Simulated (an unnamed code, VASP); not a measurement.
# Cross-check of HfS3 between VASP and the unnamed code, part 2 of 2

Wanted: the spread between two codes on one cell, functional and k mesh. Of the first pair: The structure shown is the end of the unnamed-code relaxation below.

VASP 6.6.1 and the unnamed code.

So far: Set-up; the unnamed code: relaxation, LDA; VASP: single point, LDA, cell relaxed in part, pair 1; Side by side.

**6. VASP: single point, LDA, start cell, pair 2**

Level of this step: LDA; plane waves and PAW (Hf_pv, S) (VASP).

The same cell, functional (in two slightly different forms) and mesh now go to VASP, with its own data sets.

The input, INCAR:

```
SYSTEM = HfS3
PREC = Accurate
ENCUT = 400
EDIFF = 1E-06
NELM = 120
ISMEAR = 0
SIGMA = 0.01
LREAL = .FALSE.
ALGO = Normal
GGA = CA
NBANDS = 36
LASPH = .TRUE.
LORBIT = 11
LWAVE = .FALSE.
LCHARG = .FALSE.
ISIF = 2
GGA_COMPAT = .FALSE.
EFERMI = MIDGAP
KPAR = 2
```

The input, POSCAR:

```
HfS3
1.0
    5.0094140000      0.0000000000      0.0113090000
    0.0000000000      3.5699660000      0.0000000000
   -1.1565940000      0.0000000000      8.7631880000
Hf S
2 6
Direct
    0.2855287642      0.7499998599      0.6566952524
    0.7144712622      0.2499998599      0.3433048617
    0.8821705462      0.7499998599      0.1677887697
    0.1178294802      0.2499998599      0.8322113444
    0.2374149546      0.2499998599      0.4453765084
    0.7625850717      0.7499998599      0.5546236056
    0.5358212533      0.2499998599      0.8301335538
    0.4641787731      0.7499998599      0.1698665602
```

The input, KPOINTS:

```
Automatic mesh
0
Gamma
4 4 2
0 0 0
```

Potentials, in the order of the species: Hf_pv and S (LDA family, release 64).

The run is started by

```
$ mpirun -np 2 vasp_std
```

Numbers of over 12 decimals in the logs are rounded to 6 here.

What it wrote:

```text
[... set-up lines as in an earlier step ...]
 entering main loop
       N       E                     dE             d eps       ncg     rms          rms(c)
DAV:   1     0.263092993696E+03    0.26309E+03   -0.24060E+04  1360   0.115E+03
DAV:   2    -0.428479930303E+02   -0.30594E+03   -0.29819E+03  1612   0.271E+02
DAV:   3    -0.622642387292E+02   -0.19416E+02   -0.19271E+02  1656   0.613E+01
DAV:   4    -0.626651503997E+02   -0.40091E+00   -0.39965E+00  1696   0.101E+01
[...]
DAV:  12    -0.597148259645E+02    0.26064E-04   -0.20385E-04  1668   0.706E-02    0.505E-02
DAV:  13    -0.597148267872E+02   -0.82273E-06   -0.29004E-05  1680   0.214E-02    0.331E-02
DAV:  14    -0.597148275972E+02   -0.80995E-06   -0.60906E-06  1516   0.916E-03
   1 F= -.59714828E+02 E0= -.59714828E+02  d E =0.000000E+00
```

Parts of OUTCAR (step 6):

```text
  Total       -2.6072027     -2.0309784     -1.8848018      0.0000000      0.0000000      0.0147785
  in kB      -26.6466656    -20.7574199    -19.2634364      0.0000000      0.0000000      0.1510426
  external PRESSURE =     -22.2225073 kB  Pullay stress =       0.0000000 kB

 POSITION                                       TOTAL-FORCE (eV/Angst)
 -----------------------------------------------------------------------------------
      0.67080      2.67747      5.75797         0.000549      0.000000      0.033605
      3.18202      0.89249      3.01652        -0.000549      0.000000     -0.033605
      4.22509      2.67747      1.48034        -0.326622      0.000000      0.141209
     -0.37227      0.89249      7.29416         0.326622      0.000000     -0.141209
      0.67419      0.89249      3.90560        -0.000363      0.000000      0.094928
      3.17863      2.67747      4.86889         0.000363      0.000000     -0.094928
      1.72402      0.89249      7.28068        -0.328550      0.000000     -0.138245
      2.12880      2.67747      1.49382         0.328550      0.000000      0.138245
 -----------------------------------------------------------------------------------
    total drift:                                0.000003      0.000148     -0.000367

  FREE ENERGIE OF THE ION-ELECTRON SYSTEM (eV)
  ---------------------------------------------------
  free  energy   TOTEN  =       -59.7148275972 eV

  energy  without entropy=      -59.7148275972  energy(sigma->0) =      -59.71482760

[... 1 part as in an earlier step ...]

[... 2 further parts left out ...]
[key lines of the parts left out:]
E-fermi :   4.9288
```

The run ends at a pressure of -2.22 GPa, with forces up to 0.36 eV/Å.

**7. Comparison**

What differs besides the data sets and the points named for the pairs above, as far as they apply: the data sets hold 88 valence electrons in the unnamed code (on its default PAW (the set named soft_2) files) and 56 in VASP; the cutoff is 260 eV in the unnamed code and 400 eV in VASP. Total energies have different zeros and are not compared.

Forces (eV/Å; atoms numbered as in POSCAR):

| atom | unnamed code x, y, z | VASP x, y, z |
| --- | --- | --- |
| Hf1 | 0.000, 0.000, 0.008 | 0.001, 0.000, 0.034 |
| Hf2 | 0.000, 0.000, -0.008 | -0.001, 0.000, -0.034 |
| S3 | -0.179, 0.000, 0.110 | -0.327, 0.000, 0.141 |
| S4 | 0.179, 0.000, -0.110 | 0.327, 0.000, -0.141 |
| S5 | 0.000, 0.000, 0.088 | 0.000, 0.000, 0.095 |
| S6 | 0.000, 0.000, -0.088 | 0.000, 0.000, -0.095 |
| S7 | -0.180, 0.000, -0.103 | -0.329, 0.000, -0.138 |
| S8 | 0.180, 0.000, 0.103 | 0.329, 0.000, 0.138 |

The forces differ by 62 meV/Å r.m.s., which is 42.1 % of the r.m.s. force of 0.148 eV/Å (both taken over all components).

**8. The unnamed code: relaxation, LDA**

This run makes the geometry at which the two programs are then compared.

The structure compared here is the end of the unnamed-code relaxation.

This is the run of step 5 again, met here at its other cell.

**9. VASP: single point, LDA, cell relaxed in part, pair 3**

The same cell, functional (in two slightly different forms) and mesh now go to VASP, with its own data sets.

INCAR, as its differences from that of step 6:

```diff
@@ -2,3 +2,3 @@
 PREC = Accurate
-ENCUT = 400
+ENCUT = 500
 EDIFF = 1E-06
```

The input, POSCAR:

```
HfS3
1.0
    5.0001982821      0.0000000000      0.0112977166
    0.0000000000      3.5592319933      0.0000000000
   -1.1545826953      0.0000000000      8.8058312895
Hf S
2 6
Direct
    0.2852603009      0.7500000000      0.6551612290
    0.7147396991      0.2500000000      0.3448387710
    0.8834081409      0.7500000000      0.1716563163
    0.1165918591      0.2500000000      0.8283436837
    0.2376194432      0.2500000000      0.4459747088
    0.7623805568      0.7500000000      0.5540252912
    0.5336148854      0.2500000000      0.8278056523
    0.4663851146      0.7500000000      0.1721943477
```

KPOINTS is that of step 6.

The run is started by

```
$ mpirun -np 2 vasp_std
```

What it wrote:

```text
[... set-up lines as in an earlier step ...]
 entering main loop
       N       E                     dE             d eps       ncg     rms          rms(c)
DAV:   1     0.304066054995E+03    0.30407E+03   -0.27030E+04  1304   0.137E+03
DAV:   2    -0.389583914804E+02   -0.34302E+03   -0.33329E+03  1648   0.303E+02
DAV:   3    -0.621280734125E+02   -0.23170E+02   -0.22985E+02  1608   0.676E+01
DAV:   4    -0.626436607555E+02   -0.51559E+00   -0.51393E+00  1744   0.114E+01
[...]
DAV:  12    -0.597309386046E+02    0.23437E-04   -0.19993E-04  1644   0.705E-02    0.536E-02
DAV:  13    -0.597309391974E+02   -0.59273E-06   -0.27271E-05  1680   0.210E-02    0.387E-02
DAV:  14    -0.597309401297E+02   -0.93231E-06   -0.84539E-06  1536   0.109E-02
   1 F= -.59730940E+02 E0= -.59730940E+02  d E =0.000000E+00
```

OUTCAR, selected parts (step 9):

```text
  Total       -1.4099742     -0.9831942     -0.9818490      0.0000000      0.0000000     -0.0012509
  in kB      -14.4105058    -10.0486418    -10.0348932      0.0000000      0.0000000     -0.0127850
  external PRESSURE =     -11.4980136 kB  Pullay stress =       0.0000000 kB

 POSITION                                       TOTAL-FORCE (eV/Angst)
 -----------------------------------------------------------------------------------
      0.66992      2.66942      5.77246        -0.000427      0.000000      0.024898
      3.17570      0.88981      3.04467         0.000427     -0.000000     -0.024898
      4.21902      2.66942      1.52156        -0.152974      0.000000      0.031961
     -0.37341      0.88981      7.29557         0.152974     -0.000000     -0.031961
      0.67323      0.88981      3.92986         0.000021     -0.000000      0.007418
      3.17239      2.66942      4.88727        -0.000021     -0.000000     -0.007418
      1.71241      0.88981      7.29555        -0.154246     -0.000000     -0.036266
      2.13321      2.66942      1.52158         0.154246     -0.000000      0.036266
 -----------------------------------------------------------------------------------
    total drift:                               -0.000000     -0.000000      0.000000

  FREE ENERGIE OF THE ION-ELECTRON SYSTEM (eV)
  ---------------------------------------------------
  free  energy   TOTEN  =       -59.7309401297 eV

  energy  without entropy=      -59.7309401297  energy(sigma->0) =      -59.73094013

[... 1 part as in an earlier step ...]

[... 2 further parts left out ...]
[key lines of the parts left out:]
E-fermi :   4.9090
```

The run ends at a pressure of -1.15 GPa, with forces up to 0.16 eV/Å.

**10. Differences**

What differs besides the data sets and the points named for the pairs above, as far as they apply: the data sets hold 88 valence electrons in the unnamed code (on its default PAW (the set named soft_2) files) and 56 in VASP. Total energies have different zeros and are not compared.

Compared:

```
              quantity  unnamed  VASP  difference
        pressure (GPa)   -0.57  -1.15       +0.58
gap on the k mesh (eV)   0.839  0.861      -0.022
```

Forces (eV/Å; atoms numbered as in POSCAR):

| atom | unnamed code x, y, z | VASP x, y, z |
| --- | --- | --- |
| Hf1 | 0.000, 0.000, 0.000 | 0.000, 0.000, 0.025 |
| Hf2 | 0.000, 0.000, 0.000 | 0.000, 0.000, -0.025 |
| S3 | 0.000, 0.000, 0.000 | -0.153, 0.000, 0.032 |
| S4 | 0.000, 0.000, 0.000 | 0.153, 0.000, -0.032 |
| S5 | 0.000, 0.000, 0.000 | 0.000, 0.000, 0.007 |
| S6 | 0.000, 0.000, 0.000 | 0.000, 0.000, -0.007 |
| S7 | 0.000, 0.000, 0.000 | -0.154, 0.000, -0.036 |
| S8 | 0.000, 0.000, 0.000 | 0.154, 0.000, 0.036 |

The forces differ by 65 meV/Å r.m.s., where the r.m.s. force is 0.000 eV/Å in the unnamed code and 0.065 eV/Å in VASP: the atoms lie near their places of rest in the unnamed code, so a percentage would say little (all taken over all components). A gap on the mesh is an upper bound, since the band edges may lie between its points; neither run holds spin-orbit coupling, which can move the band edges of a compound of Hf.

**11. What came out**

```yaml
r_m_s_force_difference_single_point_lda_cell_relaxed_in_part_pair_1: 65 meV/Å
difference_in_pressure_single_point_lda_cell_relaxed_in_part_pair_1: 0.58 GPa
r_m_s_force_difference_single_point_lda_start_cell_pair_2: 62 meV/Å
r_m_s_force_difference_single_point_lda_cell_relaxed_in_part_pair_3: 65 meV/Å
difference_in_pressure_single_point_lda_cell_relaxed_in_part_pair_3: 0.58 GPa
```

**Reading.** The r.m.s. force difference is 65 meV/Å (single point, LDA, cell relaxed in part, pair 3), beyond the 12 meV/Å picked in this series as the mark of a large difference. The data sets hold unlike numbers of valence electrons (88 in the unnamed code and 56 in VASP), so part of the differences may come from the potentials. What causes the difference of the single point, LDA, cell relaxed in part, pair 1 pair stays open here; the unnamed code's own log doubts the convergence of this run. What causes the difference of the single point, LDA, start cell, pair 2 pair stays open here; the unnamed code's own log doubts the convergence of this run. What causes the difference of the single point, LDA, cell relaxed in part, pair 3 pair stays open here; the unnamed code's own log doubts the convergence of this run. 2 further pairs of this series are not shown here. How closely two codes agree says nothing of how well the functional describes the real material.

[Lines on the potential files, build, host, timing and source positions are cut from VASP's logs without a mark.]

[Logs are printed without paths, hosts, clocks, repeated set-up lines and the standing remarks that a program may print on its own settings, such as how far it seeks lower states.]

[Hosts, paths, dates, database ids (printed as entryN), source tags and the programs' standing remarks are cut or masked in the printed files.]

[VASP runs that did not converge can be left out without a line of their own.]
